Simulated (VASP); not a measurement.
## What goes wrong when the modes of EuTiO3 are computed with a bad input

Aim: see how common mistakes in a phonon run show up, on EuTiO3. The starting structure is a measured crystal structure from the Crystallography Open Database.

Main program and level: VASP 6.6.1; Kohn-Sham DFT with plane waves and PAW; LDA+U (Eu f 6 eV, Ti d 4 eV).

**1. Set-up**

The structure is cubic, space group Pm-3m (No. 221). Conventional cell: a = 3.905 Å, b = 3.905 Å, c = 3.905 Å, α = 90.00°, β = 90.00°, γ = 90.00°. Nearest to Eu lie 12 O at 2.76 Å. Nearest to Ti lie 6 O at 1.95 Å. O has 2 Ti at 1.95 Å and 4 Eu at 2.76 Å nearest. Farther neighbours and most contacts between anions are not listed.

Coordinates:

```xyz
5
Lattice="3.9050 0.0000 0.0000 0.0000 3.9050 0.0000 0.0000 0.0000 3.9050" Properties=species:S:1:pos:R:3 pbc="T T T"
Eu    0.0000    0.0000    0.0000
Ti    1.9525    1.9525    1.9525
O     1.9525    0.0000    1.9525
O     0.0000    1.9525    1.9525
O     1.9525    1.9525    0.0000
```

**2. Reference modes**

The cell comes from a relaxation at this level, not shown (58.56 Å³).

INCAR reads:

```
SYSTEM = EuTiO3
PREC = Accurate
ENCUT = 520
EDIFF = 1E-08
NELM = 150
ISMEAR = 0
SIGMA = 0.03
LREAL = .FALSE.
ALGO = Normal
GGA = CA
NBANDS = 32
ISPIN = 2
MAGMOM = 7 1 0 0 0
LDAU = .TRUE.
LDAUTYPE = 2
LDAUL = 3 2 -1
LDAUU = 6 4 0
LDAUJ = 0 0 0
LDAUPRINT = 1
LASPH = .TRUE.
LMAXMIX = 6
AMIX = 0.2
BMIX = 1E-04
AMIX_MAG = 0.8
BMIX_MAG = 1E-04
LORBIT = 11
LWAVE = .FALSE.
LCHARG = .FALSE.
KPAR = 4
IBRION = 6
NFREE = 2
POTIM = 0.015
NSW = 1
ISIF = 2
```

POSCAR reads:

```
EuTiO3
1.0
    3.8832902841      0.0000000000      0.0000000000
    0.0000000000      3.8832902841      0.0000000000
    0.0000000000      0.0000000000      3.8832902841
Eu Ti O
1 1 3
Direct
    0.0000000000      0.0000000000      0.0000000000
    0.5000000000      0.5000000000      0.5000000000
    0.5000000000      0.0000000000      0.5000000000
    0.0000000000      0.5000000000      0.5000000000
    0.5000000000      0.5000000000      0.0000000000
```

KPOINTS reads:

```
Automatic mesh
0
Gamma
6 6 6
0 0 0
```

Potentials, in the order of the species: Eu, Ti_sv and O (PBE family, release 64).

Started as:

```sh
$ mpirun -np 4 vasp_std
```

The program printed:

```text
[banner, memory and clock lines left out]
running    4 mpi-ranks, on    1 nodes
 distrk:  each k-point on    1 cores,    4 groups
 distr:  one band on    1 cores,    1 groups

 POSCAR found type information on POSCAR EuTiO
 POSCAR found :  3 types and       5 ions
|                                                                             |
|               ----> ADVICE to this user running VASP <----                  |
|                                                                             |
|     You enforced a specific xc type in the INCAR file but a different       |
|     [... a line on the potential file left out ...]
|     I HOPE YOU KNOW WHAT YOU ARE DOING!                                     |
|                                                                             |

 LDA part: xc-table for (Slater(with rela. corr.)+CA(PZ))
 , standard interpolation
 POSCAR, INCAR and KPOINTS ok, starting setup
 FFT: planning ... GRIDC
 FFT: planning ... GRID_SOFT
 FFT: planning ... GRID
 WAVECAR not read
 entering main loop
       N       E                     dE             d eps       ncg     rms          rms(c)
DAV:   1     0.456998997433E+03    0.45700E+03   -0.21168E+04  3816   0.595E+03
DAV:   2     0.214821491980E+02   -0.43552E+03   -0.37345E+03  3624   0.807E+02
DAV:   3    -0.472239994447E+02   -0.68706E+02   -0.67607E+02  4360   0.216E+02
DAV:   4    -0.533928984805E+02   -0.61689E+01   -0.61555E+01  5008   0.488E+01
DAV:   5    -0.538676583942E+02   -0.47476E+00   -0.47442E+00  4328   0.144E+01    0.385E+01
DAV:   6    -0.513771260008E+02    0.24905E+01   -0.15818E+01  4240   0.428E+01    0.209E+01
DAV:   7    -0.500227384977E+02    0.13544E+01   -0.13874E+01  4392   0.327E+01    0.152E+01
DAV:   8    -0.501015309636E+02   -0.78792E-01   -0.24990E+00  4120   0.208E+01    0.123E+01
DAV:   9    -0.500687093151E+02    0.32822E-01   -0.44132E-01  4296   0.977E+00    0.867E+00
DAV:  10    -0.500626542773E+02    0.60550E-02   -0.10204E-01  4184   0.388E+00    0.387E+00
DAV:  11    -0.500625299491E+02    0.12433E-03   -0.43184E-02  4472   0.323E+00    0.138E+00
DAV:  12    -0.500632982173E+02   -0.76827E-03   -0.22950E-02  4128   0.132E+00    0.525E-01
DAV:  13    -0.500636522422E+02   -0.35402E-03   -0.47310E-03  4408   0.129E+00    0.473E-01
DAV:  14    -0.500638335616E+02   -0.18132E-03   -0.11020E-03  4280   0.408E-01    0.435E-01
DAV:  15    -0.500638003629E+02    0.33199E-04   -0.10219E-03  4224   0.569E-01    0.132E-01
DAV:  16    -0.500638461132E+02   -0.45750E-04   -0.23385E-04  4344   0.201E-01    0.152E-01
DAV:  17    -0.500638378052E+02    0.83080E-05   -0.10474E-04  4608   0.155E-01    0.609E-02
DAV:  18    -0.500638397998E+02   -0.19946E-05   -0.29980E-05  4608   0.429E-02    0.308E-02
DAV:  19    -0.500638412696E+02   -0.14697E-05   -0.57931E-06  4496   0.189E-02    0.258E-02
DAV:  20    -0.500638427289E+02   -0.14593E-05   -0.41322E-06  4296   0.284E-02    0.103E-02
DAV:  21    -0.500638438017E+02   -0.10729E-05   -0.31224E-06  4336   0.207E-02    0.630E-03
DAV:  22    -0.500638439334E+02   -0.13164E-06   -0.76150E-07  4176   0.781E-03    0.422E-03
DAV:  23    -0.500638439533E+02   -0.19901E-07   -0.18287E-07  4000   0.409E-03    0.351E-03
DAV:  24    -0.500638439596E+02   -0.63610E-08   -0.51974E-08  2872   0.193E-03
   1 F= -.50063844E+02 E0= -.50063844E+02  d E =-.493253E-18  mag=     7.0000
[... from here on, the cycles between the ionic steps are left out ...]
   2 F= -.50063523E+02 E0= -.50063523E+02  d E =-.538831E-18  mag=     7.0000
   3 F= -.50063523E+02 E0= -.50063523E+02  d E =-.287830E-16  mag=     7.0000
   4 F= -.50062679E+02 E0= -.50062679E+02  d E =-.352779E-15  mag=     7.0000
   5 F= -.50062679E+02 E0= -.50062679E+02  d E =-.354290E-15  mag=     7.0000
   6 F= -.50063439E+02 E0= -.50063439E+02  d E =-.489373E-15  mag=     7.0000
   7 F= -.50063439E+02 E0= -.50063439E+02  d E =-.490533E-15  mag=     7.0000
   8 F= -.50061813E+02 E0= -.50061813E+02  d E =-.381333E-15  mag=     7.0000
 Finite differences progress:
  Degree of freedom:   4/  4
  Displacement:        1/  2
  Total:               7/  8
 bond charge predicted
       N       E                     dE             d eps       ncg     rms          rms(c)
DAV:   1    -0.500549583632E+02    0.68550E-02   -0.40200E+00  5160   0.934E+00    0.275E-01
DAV:   2    -0.500631575857E+02   -0.81992E-02   -0.94378E-02  8680   0.335E+00    0.201E-01
DAV:   3    -0.500621774887E+02    0.98010E-03   -0.29694E-03  6296   0.331E-01    0.123E-01
DAV:   4    -0.500618184258E+02    0.35906E-03   -0.17160E-03  7328   0.282E-01    0.504E-02
DAV:   5    -0.500618150641E+02    0.33616E-05   -0.30519E-04  6952   0.145E-01    0.334E-02
DAV:   6    -0.500618159813E+02   -0.91714E-06   -0.49192E-05  8616   0.604E-02    0.197E-02
DAV:   7    -0.500618135774E+02    0.24038E-05   -0.97881E-06  8248   0.261E-02    0.117E-02
DAV:   8    -0.500618136141E+02   -0.36653E-07   -0.35408E-06  7560   0.119E-02    0.664E-03
DAV:   9    -0.500618133762E+02    0.23792E-06   -0.11208E-06  8112   0.879E-03    0.368E-03
DAV:  10    -0.500618133870E+02   -0.10880E-07   -0.30184E-07  7712   0.445E-03    0.157E-03
DAV:  11    -0.500618133894E+02   -0.23765E-08   -0.79791E-08  7808   0.182E-03
   9 F= -.50061813E+02 E0= -.50061813E+02  d E =-.381936E-15  mag=     7.0000
 Finite differences progress:
  Degree of freedom:   4/  4
  Displacement:        2/  2
  Total:               8/  8
```

Wall time 7.2 min (4 MPI ranks of AMD EPYC 7R43, shared host); peak memory 1.6 GiB; 29 min of CPU time.

Lines that name or quote the potential files are left out of all logs, and their timing lines are given in words.

(Part 1 of 3 ends here.)

[Lines on the potential files, build, host, timing and source positions are cut from VASP's logs without a mark.]

[Logs are printed without paths, hosts, clocks, repeated set-up lines and the standing remarks that a program may print on its own settings, such as how far it seeks lower states.]

[Hosts, paths, dates, database ids (printed as entryN), source tags and the programs' standing remarks are cut or masked in the printed files.]
